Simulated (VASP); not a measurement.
# Sb2Os (Pnnm) in VASP: a series of runs, part 2 of 2

VASP 6.6.1. The steps go on from the part before.

## (4) Single point, r2SCAN

This run uses another cell than the first one, of 20.38 Å³/atom.

File POSCAR:

```
Sb2Os
1.0
    5.8453970200      0.0000000000      0.0000000000
    0.0000000000      6.5852319000      0.0000000000
    0.0000000000      0.0000000000      3.1763924400
Sb Os
4 2
Direct
    0.1797344751      0.3588292415      0.0000000000
    0.8202655249      0.6411707585      0.0000000000
    0.6797344751      0.1411707585      0.5000000000
    0.3202655249      0.8588292415      0.5000000000
    0.0000000000      0.0000000000      0.0000000000
    0.5000000000      0.5000000000      0.5000000000
```

File INCAR.step1:

```
  PREC = Accurate
  ENCUT = 520
  ISMEAR = -1
  SIGMA = 0.02
  LREAL = False
  LASPH = True
  NELM = 80
  NBANDS = 27
  GGA = PE
  ALGO = Normal
  EDIFF = 1E-4
  LWAVE = True
  LCHARG = False
```

File INCAR.step2:

```
  PREC = Accurate
  ENCUT = 520
  EDIFF = 1E-7
  ISMEAR = -1
  SIGMA = 0.02
  LREAL = False
  LASPH = True
  NELM = 80
  ALGO = Normal
  ISIF = 2
  LWAVE = False
  LCHARG = False
  METAGGA = R2SCAN
  LMIXTAU = True
  NBANDS = 27
  ISTART = 1
```

File KPOINTS:

```
regular mesh
0
Gamma
  6 4 10
```

Launch:

```console
> cat potpaw_PBE.64/Sb/POTCAR potpaw_PBE.64/Os/POTCAR > POTCAR
> cp INCAR.step1 INCAR
> mpirun -np 1 vasp_std > vasp.out
> cp INCAR.step2 INCAR
> mpirun -np 1 vasp_std > vasp.out
```

Wall time 22 min (1 thread of Oxide Virtual Turin-like, shared host); peak memory 0.35 GiB.

Results (log left out):

```
Free energy            : -209.0615 eV
Pressure               : 10.3 GPa
Largest force          : 0.045 eV/Å
Band gap on the k mesh : 0.56 eV (least direct gap 1.08 eV)
```

Forces on the atoms (eV/Å):
```
Sb   0.014 -0.043  0.000
Sb  -0.014  0.043  0.000
Sb   0.014  0.043  0.000
Sb  -0.014 -0.043  0.000
Os   0.000  0.000  0.000
Os   0.000  0.000  0.000
```

Stress tensor (GPa, compression positive):
```
11.08  0.00  0.00
 0.00 11.35  0.00
 0.00  0.00  8.37
```

Levels at points of the mesh, in eV from the valence-band top:
```csv
k point,band 14,band 15,band 16,band 17,band 18,band 19,band 20,band 21,band 22,band 23
"(0.00, 0.00, 0.00)",-1.85,-1.29,-0.62,-0.57,-0.44,2.31,3.00,3.99,4.56,4.85
"(0.50, 0.00, 0.00)",-1.88,-0.81,-0.81,-0.73,-0.73,3.54,3.54,4.58,4.58,5.05
"(0.00, 0.50, 0.00)",-1.82,-0.79,-0.79,-0.48,-0.48,3.05,3.05,3.59,3.59,3.79
"(0.50, 0.50, 0.00)",-2.02,-0.96,-0.96,-0.59,-0.59,2.20,2.20,4.74,4.74,5.12
"(0.00, 0.00, 0.50)",-2.71,-1.51,-1.51,-0.70,-0.70,1.33,1.33,2.46,2.46,3.77
"(0.50, 0.00, 0.50)",-1.91,-1.87,-1.87,-0.92,-0.92,1.73,1.73,2.95,2.95,3.91
"(0.00, 0.50, 0.50)",-2.38,-1.94,-1.94,-0.40,-0.40,1.35,1.35,1.90,1.90,3.37
"(0.50, 0.50, 0.50)",-1.91,-1.76,-1.76,0.00,0.00,1.43,1.43,2.82,2.82,4.18
```

Caveat: the cell stands under pressure; the PAW data sets were made with another functional, which shifts forces and pressure a little; spin-orbit coupling is left out, which moves the levels of the heavy elements.

## (5) Single point, r2SCAN

This run uses another cell than the first one, of 20.81 Å³/atom.

File POSCAR:

```
Sb2Os
1.0
    5.8865631400      0.0000000000      0.0000000000
    0.0000000000      6.6316083000      0.0000000000
    0.0000000000      0.0000000000      3.1987621400
Sb Os
4 2
Direct
    0.1804140262      0.3588650614      0.0000000000
    0.8195859738      0.6411349386      0.0000000000
    0.6804140262      0.1411349386      0.5000000000
    0.3195859738      0.8588650614      0.5000000000
    0.0000000000      0.0000000000      0.0000000000
    0.5000000000      0.5000000000      0.5000000000
```

File INCAR.step1:

```
SYSTEM = Sb2Os
ALGO = Normal
EDIFF = 1E-4
ENCUT = 520
GGA = PE
ISMEAR = -1
LASPH = .True.
LCHARG = .False.
LREAL = .False.
LWAVE = .True.
NBANDS = 27
NELM = 80
PREC = Accurate
SIGMA = 0.02
```

File INCAR.step2:

```
SYSTEM = Sb2Os
ALGO = Normal
EDIFF = 1E-6
ENCUT = 520
ISIF = 2
ISMEAR = -1
ISTART = 1
LASPH = .True.
LCHARG = .True.
LELF = .True.
LMIXTAU = .True.
LREAL = .False.
LVHAR = .True.
LWAVE = .False.
METAGGA = R2SCAN
NBANDS = 27
NELM = 80
PREC = Accurate
SIGMA = 0.02
```

File KPOINTS:

```
k-points
0
Gamma
  6 4 10
  0 0 0
```

Potentials or basis: VASP PAW PBE potentials, release 64 (Sb, Os).

Launch:

```console
> cat potpaw_PBE.64/Sb/POTCAR potpaw_PBE.64/Os/POTCAR > POTCAR
> cp INCAR.step1 INCAR
> mpirun -np 1 vasp_std > vasp.out
> cp INCAR.step2 INCAR
> mpirun -np 1 vasp_std > vasp.out
```

OUTCAR:

```text
SYSTEM = Sb2Os
   EDIFF = 1E-6
   ENCUT = 520
   ISIF = 2
   ISMEAR = -1
   ISTART = 1
   LASPH = .True.
   LREAL = .False.
   METAGGA = R2SCAN
   NELM = 80
   PREC = Accurate

 ion  position               nearest neighbor table
   1  0.180  0.359  0.000-   5 2.61   6 2.64   6 2.64   2 2.83   3 3.65   3 3.65   3 3.65   3 3.65
                             4 3.77   4 3.77   4 3.77   4 3.77
   2  0.820  0.641  0.000-   5 2.61   6 2.64   6 2.64   1 2.83   4 3.65   4 3.65   4 3.65   4 3.65
                             3 3.77   3 3.77   3 3.77   3 3.77
   3  0.680  0.141  0.500-   6 2.61   5 2.64   5 2.64   4 2.83   1 3.65   1 3.65   1 3.65   1 3.65
                             2 3.77   2 3.77   2 3.77   2 3.77
   4  0.320  0.859  0.500-   6 2.61   5 2.64   5 2.64   3 2.83   2 3.65   2 3.65   2 3.65   2 3.65
                             1 3.77   1 3.77   1 3.77   1 3.77
   5  0.000  0.000  0.000-   1 2.61   2 2.61   3 2.64   4 2.64   3 2.64   4 2.64
   6  0.500  0.500  0.500-   3 2.61   4 2.61   1 2.64   2 2.64   1 2.64   2 2.64

  LATTYP: Found a simple orthorhombic cell.
 ALAT       =     3.1987621400
 B/A-ratio  =     1.8402628524
 C/A-ratio  =     2.0731795644

  Lattice vectors:

 A1 = (   0.0000000000,   0.0000000000,   3.1987621400)
[... 192 lines left out ...]
 Fermi energy:         9.1558374850

 k-point     1 :       0.0000    0.0000    0.0000
  band No.  band energies     occupation
      1      -4.4563      2.00000
      2      -2.0698      2.00000
      3      -0.8843      2.00000
      4      -0.4211      2.00000
      5       1.9694      2.00000
      6       3.0857      2.00000
[... 709 lines left out ...]
     26      13.9644      0.00000
     27      16.5130      0.00000

 [... further k-points ...]

------------------------ aborting loop because EDIFF is reached ----------------------------------------

  FORCE on cell =-STRESS in cart. coord.  units (eV):
  Direction    XX          YY          ZZ          XY          YZ          ZX
  --------------------------------------------------------------------------------------
  -------------------------------------------------------------------------------------
  Total        5.3961349      5.4956047      4.0812169     -0.0000000      0.0000000      0.0000000
  in kB       69.2358068     70.5120673     52.3645814     -0.0000000      0.0000000      0.0000000
  external PRESSURE =      64.0374851 kB  Pullay stress =       0.0000000 kB

 VOLUME and BASIS-vectors are now :
 -----------------------------------------------------------------------------
  energy-cutoff  :      520.00
  volume of cell :      124.87
      direct lattice vectors                 reciprocal lattice vectors
     5.886563140  0.000000000  0.000000000     0.169878412  0.000000000  0.000000000
     0.000000000  6.631608300  0.000000000     0.000000000  0.150792983  0.000000000
     0.000000000  0.000000000  3.198762140     0.000000000  0.000000000  0.312620932

 POSITION                                       TOTAL-FORCE (eV/Angst)
 -----------------------------------------------------------------------------------
      1.06202      2.37985      0.00000         0.015861     -0.042297      0.000000
      4.82454      4.25176      0.00000        -0.015861      0.042297      0.000000
      4.00530      0.93595      1.59938         0.015861      0.042297      0.000000
      1.88126      5.69566      1.59938        -0.015861     -0.042297      0.000000
      0.00000      0.00000      0.00000         0.000000      0.000000      0.000000
      2.94328      3.31580      1.59938         0.000000      0.000000      0.000000
 -----------------------------------------------------------------------------------
    total drift:                               -0.000000     -0.000000     -0.000000

  FREE ENERGIE OF THE ION-ELECTRON SYSTEM (eV)
  ---------------------------------------------------
  free  energy   TOTEN  =      -209.1966231922 eV

  energy  without entropy=     -209.1966231812  energy(sigma->0) =     -209.19662319
```

OUTCAR.step1:

```text
SYSTEM = Sb2Os
   EDIFF = 1E-4
   ENCUT = 520
   GGA = PE
   ISMEAR = -1
   LASPH = .True.
[... 964 lines left out ...]
      1.88126      5.69566      1.59938         0.081168     -0.137892     -0.000000
      0.00000      0.00000      0.00000         0.000000      0.000000      0.000000
      2.94328      3.31580      1.59938         0.000000      0.000000      0.000000
 -----------------------------------------------------------------------------------
    total drift:                               -0.000000     -0.000000     -0.000000

  FREE ENERGIE OF THE ION-ELECTRON SYSTEM (eV)
  ---------------------------------------------------
  free  energy   TOTEN  =       -38.9362000912 eV

  energy  without entropy=      -38.9361992355  energy(sigma->0) =      -38.93619966
```

OSZICAR.step1:

```text
N       E                     dE             d eps       ncg     rms          rms(c)
DAV:   1     0.216573272680E+03    0.21657E+03   -0.13778E+04  3888   0.114E+03
DAV:   2    -0.187087612148E+02   -0.23528E+03   -0.22175E+03  4425   0.278E+02
DAV:   3    -0.393436785420E+02   -0.20635E+02   -0.19940E+02  5078   0.814E+01
DAV:   4    -0.398218387353E+02   -0.47816E+00   -0.47491E+00  4714   0.129E+01
DAV:   5    -0.398291708902E+02   -0.73322E-02   -0.73264E-02  4887   0.172E+00    0.169E+01
DAV:   6    -0.392113158537E+02    0.61786E+00   -0.92808E-01  5880   0.607E+00    0.752E+00
DAV:   7    -0.389907879678E+02    0.22053E+00   -0.48699E-01  4857   0.471E+00    0.441E+00
DAV:   8    -0.389360881374E+02    0.54700E-01   -0.14754E-01  5235   0.295E+00    0.295E-01
DAV:   9    -0.389362643358E+02   -0.17620E-03   -0.14017E-02  4425   0.627E-01    0.241E-01
DAV:  10    -0.389361824892E+02    0.81847E-04   -0.11550E-03  4894   0.198E-01    0.121E-01
DAV:  11    -0.389362000912E+02   -0.17602E-04   -0.10926E-04  2345   0.561E-02
   1 F= -.38936200E+02 E0= -.38936200E+02  d E =-.855720E-06
```

Run time: 21 min. Hardware: 1 thread of Oxide Virtual Turin-like, shared host; peak memory 0.35 GiB.

What came out:

```yaml
Free_energy: -209.1966 eV
Pressure: 6.4 GPa
Largest_force: 0.045 eV/Å
Band_gap_on_the_k_mesh: 0.55 eV (least direct gap 1.06 eV)
```

Forces on the atoms (eV/Å):
```
Sb   0.016 -0.042  0.000
Sb  -0.016  0.042  0.000
Sb   0.016  0.042  0.000
Sb  -0.016 -0.042  0.000
Os   0.000  0.000  0.000
Os   0.000  0.000  0.000
```

Stress tensor (GPa, compression positive):
```
6.92 0.00 0.00
0.00 7.05 0.00
0.00 0.00 5.24
```

Levels at points of the mesh, in eV from the valence-band top:
```csv
k point,band 14,band 15,band 16,band 17,band 18,band 19,band 20,band 21,band 22,band 23
"(0.00, 0.00, 0.00)",-1.82,-1.25,-0.60,-0.56,-0.42,2.28,2.90,3.90,4.44,4.74
"(0.50, 0.00, 0.00)",-1.82,-0.80,-0.80,-0.71,-0.71,3.46,3.46,4.49,4.49,4.93
"(0.00, 0.50, 0.00)",-1.79,-0.76,-0.76,-0.46,-0.46,2.96,2.96,3.52,3.52,3.71
"(0.50, 0.50, 0.00)",-1.98,-0.95,-0.95,-0.57,-0.57,2.12,2.12,4.63,4.63,5.01
"(0.00, 0.00, 0.50)",-2.69,-1.48,-1.48,-0.67,-0.67,1.29,1.29,2.40,2.40,3.66
"(0.50, 0.00, 0.50)",-1.87,-1.80,-1.80,-0.89,-0.89,1.67,1.67,2.88,2.88,3.81
"(0.00, 0.50, 0.50)",-2.33,-1.86,-1.86,-0.41,-0.41,1.31,1.31,1.82,1.82,3.28
"(0.50, 0.50, 0.50)",-1.86,-1.70,-1.70,0.00,0.00,1.38,1.38,2.78,2.78,4.03
```

Caveat: the cell stands under pressure; the PAW data sets were made with another functional, which shifts forces and pressure a little; spin-orbit coupling is left out, which moves the levels of the heavy elements. A k mesh can miss the band edges.

## (6) Summary

| cell | k mesh | gap on the mesh (eV) | pressure (GPa) | largest force (eV/Å) |
| --- | --- | --- | --- | --- |
| a = 6.084, b = 6.854, c = 3.306 Å, 6 atoms, atomic positions A | 6 × 4 × 10 | 0.50 | -7.3 | 0.02 |
| a = 5.967, b = 6.722, c = 3.243 Å, 6 atoms, atomic positions B | 6 × 4 × 8 | 0.49 | -0.1 | 0.03 |
| a = 5.845, b = 6.585, c = 3.176 Å, 6 atoms, atomic positions C | 6 × 4 × 10 | 0.56 | 10.3 | 0.05 |
| a = 5.887, b = 6.632, c = 3.199 Å, 6 atoms, atomic positions D | 6 × 4 × 10 | 0.55 | 6.4 | 0.05 |

Alike in all rows: task single point; level r2SCAN; potentials or basis VASP PAW PBE potentials, release 64 (Sb, Os); no spin polarisation; cutoff (eV) 520; smearing fermi-dirac 0.02 eV.

Caveats: the PAW data sets were made with another functional, which shifts forces and pressure a little; spin-orbit coupling is left out, which moves the levels of the heavy elements; the cell stands under pressure (at least some runs); the cell stands under tension (at least some runs).

Absolute energies hang on the potentials; compare differences alone.
